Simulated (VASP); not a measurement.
# MgNi3C (Pm-3m) in VASP: notebook

One crystal, MgNi3C, is run at these levels: PBE; tasks: single point.

Everything below comes from runs of VASP 6.6.1. Logs are shortened: lines on timing, memory, paths and dates and some standing lists are left out, and cuts for length are marked.

### Step 1. Starting point

It takes space group Pm-3m (No. 221, cubic). Conventional cell: a = 3.809 Å, b = 3.809 Å, c = 3.809 Å, α = 90.00°, β = 90.00°, γ = 90.00°. Mg (site symmetry m-3m) has 12 Ni at 2.69 Å as nearest neighbours. C (site symmetry m-3m) has 6 Ni at 1.90 Å as nearest neighbours. Ni (site symmetry 4/mmm) has 2 C at 1.90 Å as nearest neighbours.

### Step 2. Single point, PBE, collinear spin, typed start

File INCAR:

```
PREC     = Accurate       # precision mode
ENCUT    = 520            # plane-wave cutoff, eV
EDIFF    = 1E-6           # SCF threshold, eV
ISMEAR   = -1             # smearing method
SIGMA    = 0.1            # smearing width, eV
LREAL    = False          # projectors in reciprocal space
LASPH    = True           # aspherical terms in the spheres
NELM     = 150            # most SCF steps
ALGO     = Fast           # electronic algorithm
ISIF     = 2              # what is computed and relaxed
LWAVE    = False          # write WAVECAR
LCHARG   = False          # write CHGCAR
ISPIN    = 2              # spin polarisation
MAGMOM   = 0 0 2 2 2      # initial moments
LORBIT   = 11             # projections on sites
LMAXMIX  = 4              # l up to which the mixer works
GGA      = PE             # functional
NBANDS   = 30             # bands
```

File KPOINTS:

```
regular mesh
0
Gamma
  7 7 7
```

File POSCAR:

```
MgNi3C
1.0
    3.8089000000      0.0000000000      0.0000000000
    0.0000000000      3.8089000000      0.0000000000
    0.0000000000      0.0000000000      3.8089000000
Mg C Ni
1 1 3
Direct
    0.0000000000      0.0000000000      0.0000000000
    0.5000000000      0.5000000000      0.5000000000
    0.0000000000      0.5000000000      0.5000000000
    0.5000000000      0.0000000000      0.5000000000
    0.5000000000      0.5000000000      0.0000000000
```

Potentials or basis: VASP PAW PBE potentials, release 64 (Mg, C, Ni).

On the command line:

```sh
cat potpaw_PBE.64/Mg/POTCAR potpaw_PBE.64/C/POTCAR potpaw_PBE.64/Ni/POTCAR > POTCAR
mpirun -np 1 vasp_std > vasp.out
```

OUTCAR:

```text
PREC = Accurate
   ENCUT = 520
   EDIFF = 1E-6
   ISMEAR = -1
   LREAL = False
   LASPH = True
   NELM = 150
   ISIF = 2
   ISPIN = 2
   LORBIT = 11
   GGA = PE

 ion  position               nearest neighbor table
   1  0.000  0.000  0.000-   3 2.69   4 2.69   5 2.69   3 2.69   4 2.69   3 2.69   5 2.69   3 2.69
                             4 2.69   5 2.69   4 2.69   5 2.69
   2  0.500  0.500  0.500-   3 1.90   4 1.90   5 1.90   5 1.90   4 1.90   3 1.90
   3  0.000  0.500  0.500-   2 1.90   2 1.90   4 2.69   5 2.69   1 2.69   5 2.69   1 2.69   4 2.69
                             1 2.69   1 2.69   4 2.69   5 2.69   5 2.69   4 2.69
   4  0.500  0.000  0.500-   2 1.90   2 1.90   3 2.69   5 2.69   1 2.69   5 2.69   1 2.69   3 2.69
                             5 2.69   5 2.69   1 2.69   3 2.69   1 2.69   3 2.69
   5  0.500  0.500  0.000-   2 1.90   2 1.90   3 2.69   4 2.69   1 2.69   3 2.69   4 2.69   1 2.69
                             4 2.69   4 2.69   1 2.69   3 2.69   3 2.69   1 2.69

  LATTYP: Found a simple cubic cell.
 ALAT       =     3.8089000000

  Lattice vectors:

 A1 = (   3.8089000000,   0.0000000000,   0.0000000000)
 A2 = (   0.0000000000,   3.8089000000,   0.0000000000)
 A3 = (   0.0000000000,   0.0000000000,   3.8089000000)

Analysis of symmetry for initial positions (statically):
=====================================================================
 Subroutine PRICEL returns:
 Original cell was already a primitive cell.

 Routine SETGRP: Setting up the symmetry group for a
 simple cubic supercell.

 Subroutine GETGRP returns: Found 48 space group operations
 (whereof 48 operations were pure point group operations)
 out of a pool of 48 trial point group operations.

The static configuration has the point symmetry O_h .

Analysis of symmetry for dynamics (positions and initial velocities):
=====================================================================
 Subroutine PRICEL returns:
 Original cell was already a primitive cell.

 Routine SETGRP: Setting up the symmetry group for a
 simple cubic supercell.

 Subroutine GETGRP returns: Found 48 space group operations
 (whereof 48 operations were pure point group operations)
 out of a pool of 48 trial point group operations.

The dynamic configuration has the point symmetry O_h .

Analysis of structural, dynamic, and magnetic symmetry:
=====================================================================
 Subroutine PRICEL returns:
 Original cell was already a primitive cell.

[... 138 lines left out ...]
   LRPA    =     F    only Hartree local field effects (RPA)
 spin polarized calculation
 RMM-DIIS sequential band-by-band and
  energy-cutoff  :      520.00
  volume of cell :       55.26
 maximum number of plane-waves:      1503
   NGX = 15   NGY = 15   NGZ = 15

 number of electron      36.0000067 magnetization      -0.0001026

 number of electron      36.0000067 magnetization       0.0003774

 Free energy of the ion-electron system (eV)
  ---------------------------------------------------
  ext. energy  EPLUGINS =         0.00000000
  ---------------------------------------------------
  free energy    TOTEN  =       -27.90986454 eV

  energy without entropy =      -27.78540054  energy(sigma->0) =      -27.84763254

 E-fermi :   7.7480     XC(G=0): -12.0847

 val. band max:        7.7412593261   @ k =   0.4286   0.1429   0.0000
 cond. band min:       7.8049751480   @ k =   0.4286   0.0000   0.0000
 fundamental gap:      0.0637158219
 Fermi energy:         7.7479687956

 spin component 1

 k-point     1 :       0.0000    0.0000    0.0000
  band No.  band energies     occupation
      1      -5.7597      1.00000
      2       1.4773      1.00000
      3       4.3455      1.00000
      4       4.3455      1.00000
      5       4.3455      1.00000
      6       4.3878      1.00000
[... 649 lines left out ...]
     29      23.9797      0.00000
     30      24.9747      0.00000
 Fermi energy:         7.7479687956

 spin component 2

 k-point     1 :       0.0000    0.0000    0.0000
  band No.  band energies     occupation
      1      -5.7595      1.00000
      2       1.4773      1.00000
      3       4.3456      1.00000
      4       4.3456      1.00000
      5       4.3456      1.00000
      6       4.3879      1.00000
[... 649 lines left out ...]
     29      23.9784      0.00000
     30      24.9856      0.00000

------------------------ aborting loop because EDIFF is reached ----------------------------------------

  FORCE on cell =-STRESS in cart. coord.  units (eV):
  Direction    XX          YY          ZZ          XY          YZ          ZX
  --------------------------------------------------------------------------------------
  -------------------------------------------------------------------------------------
  Total        0.5429724      0.5429724      0.5429724     -0.0000000      0.0000000      0.0000000
  in kB       15.7430775     15.7430775     15.7430775     -0.0000000      0.0000000      0.0000000
  external PRESSURE =      15.7430775 kB  Pullay stress =       0.0000000 kB

 VOLUME and BASIS-vectors are now :
 -----------------------------------------------------------------------------
  energy-cutoff  :      520.00
  volume of cell :       55.26
      direct lattice vectors                 reciprocal lattice vectors
     3.808900000  0.000000000  0.000000000     0.262542991  0.000000000  0.000000000
     0.000000000  3.808900000  0.000000000     0.000000000  0.262542991  0.000000000
     0.000000000  0.000000000  3.808900000     0.000000000  0.000000000  0.262542991

 POSITION                                       TOTAL-FORCE (eV/Angst)
 -----------------------------------------------------------------------------------
      0.00000      0.00000      0.00000         0.000000      0.000000      0.000000
      1.90445      1.90445      1.90445         0.000000      0.000000      0.000000
      0.00000      1.90445      1.90445         0.000000      0.000000      0.000000
      1.90445      0.00000      1.90445         0.000000      0.000000      0.000000
      1.90445      1.90445      0.00000         0.000000      0.000000      0.000000
 -----------------------------------------------------------------------------------
    total drift:                                0.000000      0.000000      0.000000

  FREE ENERGIE OF THE ION-ELECTRON SYSTEM (eV)
  ---------------------------------------------------
  free  energy   TOTEN  =       -27.9098645384 eV

  energy  without entropy=      -27.7854005383  energy(sigma->0) =      -27.84763254

 total charge

# of ion       s       p       d       tot
------------------------------------------
    1        0.192   0.170   0.036   0.397
    2        0.875   1.523   0.000   2.398
    3        0.466   0.573   8.447   9.486
    4        0.466   0.573   8.447   9.486
    5        0.466   0.573   8.447   9.486
--------------------------------------------------
tot          2.464   3.414  25.375  31.253

 magnetization (x)

# of ion       s       p       d       tot
------------------------------------------
    1       -0.000   0.000  -0.000  -0.000
    2        0.000   0.000   0.000   0.000
    3        0.000   0.000   0.000   0.000
    4        0.000   0.000   0.000   0.000
    5        0.000   0.000   0.000   0.000
--------------------------------------------------
tot          0.000   0.000   0.000   0.000
```

OSZICAR:

```text
N       E                     dE             d eps       ncg     rms          rms(c)
DAV:   1     0.232809330934E+03    0.23281E+03   -0.16231E+04  2480   0.153E+03
DAV:   2    -0.117937135340E+02   -0.24460E+03   -0.22691E+03  2412   0.304E+02
DAV:   3    -0.323960335034E+02   -0.20602E+02   -0.19600E+02  2730   0.102E+02
DAV:   4    -0.329893013054E+02   -0.59327E+00   -0.59098E+00  2748   0.169E+01
DAV:   5    -0.330025266430E+02   -0.13225E-01   -0.13224E-01  2858   0.236E+00    0.266E+01
RMM:   6    -0.342323215308E+02   -0.12298E+01   -0.45196E+01  2756   0.633E+01    0.261E+01
RMM:   7    -0.279517708483E+02    0.62806E+01   -0.14004E+01  2520   0.359E+01    0.476E+00
RMM:   8    -0.279357966625E+02    0.15974E-01   -0.12721E-01  2745   0.221E+00    0.194E+00
RMM:   9    -0.279152266188E+02    0.20570E-01   -0.38460E-02  2776   0.143E+00    0.963E-01
RMM:  10    -0.279103870263E+02    0.48396E-02   -0.12398E-02  2817   0.749E-01    0.329E-01
RMM:  11    -0.279098192774E+02    0.56775E-03   -0.31849E-03  3017   0.321E-01    0.154E-01
RMM:  12    -0.279098578816E+02   -0.38604E-04   -0.63863E-04  3270   0.145E-01    0.839E-02
RMM:  13    -0.279098633726E+02   -0.54911E-05   -0.10821E-04  3087   0.616E-02    0.262E-02
RMM:  14    -0.279098636172E+02   -0.24458E-06   -0.24794E-05  3160   0.310E-02    0.114E-02
RMM:  15    -0.279098646895E+02   -0.10723E-05   -0.65036E-06  2541   0.134E-02    0.728E-03
RMM:  16    -0.279098645384E+02    0.15118E-06   -0.12045E-06  1531   0.723E-03
   1 F= -.27909865E+02 E0= -.27847633E+02  d E =-.124464E+00  mag=     0.0000
```

stdout:

```text
POSCAR found type information on POSCAR MgC Ni
 POSCAR found :  3 types and       5 ions
 scaLAPACK will be used
 LDA part: xc-table for (Slater+PW92), standard interpolation
 POSCAR, INCAR and KPOINTS ok, starting setup
 FFT: planning ... GRIDC
 FFT: planning ... GRID_SOFT
 FFT: planning ... GRID
 WAVECAR not read
 entering main loop
```

Wall time 43 s (1 thread of Intel Xeon Platinum 8559C (Emerald Rapids), shared host); peak memory 0.2 GiB.

Results:

```
Free energy                                           : -27.9099 eV
Pressure                                              : 1.6 GPa
Band gap on the k mesh                                : none (metal or under the smearing width)
Net moment                                            : 0.00 μB per cell
Valence electrons inside the program's atomic spheres : Mg 0.40; C 2.40; Ni 9.49
```

Caveat: the starting moments collapsed, and a magnetic state may lie lower.

### Step 3. Single point, PBE, collinear spin, typed start (moments +-- scaled by 0.5, plain SCF)

File INCAR:

```
SYSTEM = MgNi3C
PREC = Accurate
ENCUT = 520
EDIFF = 1E-6
ISMEAR = -1
SIGMA = 0.1
LREAL = .False.
LASPH = .True.
NELM = 150
ALGO = Normal
ISIF = 2
LWAVE = .False.
LCHARG = .False.
ISPIN = 2
MAGMOM = 0 0 1 -1 -1
LORBIT = 11
LMAXMIX = 4
GGA = PE
NBANDS = 30
```

File KPOINTS:

```
regular mesh
0
Gamma
  7 7 7
  0 0 0
```

POSCAR is that of step 2.

Potentials or basis: VASP PAW PBE potentials, release 64 (Mg, C, Ni).

On the command line:

```sh
cat potpaw_PBE.64/Mg/POTCAR potpaw_PBE.64/C/POTCAR potpaw_PBE.64/Ni/POTCAR > POTCAR
mpirun -np 1 vasp_std > vasp.out
```

Run time: 77 s. Hardware: 1 thread of Intel Xeon Platinum 8559C (Emerald Rapids), shared host; peak memory 0.24 GiB.

The run converged. Its results:

- Free energy: -27.9099 eV
- Pressure: 1.6 GPa
- Band gap on the k mesh: none (metal or under the smearing width)
- Net moment: 0.00 μB per cell
- Valence electrons inside the program's atomic spheres: Mg 0.40; C 2.40; Ni 9.49

Levels at points of the mesh, in eV from the Fermi level:
Spin up:
| k point | band 14 | band 15 | band 16 | band 17 | band 18 | band 19 | band 20 | band 21 | band 22 | band 23 |
| --- | --- | --- | --- | --- | --- | --- | --- | --- | --- | --- |
| (0.00, 0.00, 0.00) | -1.42 | -1.42 | -0.79 | -0.79 | -0.79 | -0.52 | 3.16 | 5.00 | 5.00 | 5.27 |
Spin down:
```csv
k point,band 14,band 15,band 16,band 17,band 18,band 19,band 20,band 21,band 22,band 23
"(0.00, 0.00, 0.00)",-1.42,-1.42,-0.79,-0.79,-0.79,-0.52,3.16,5.00,5.00,5.27
```
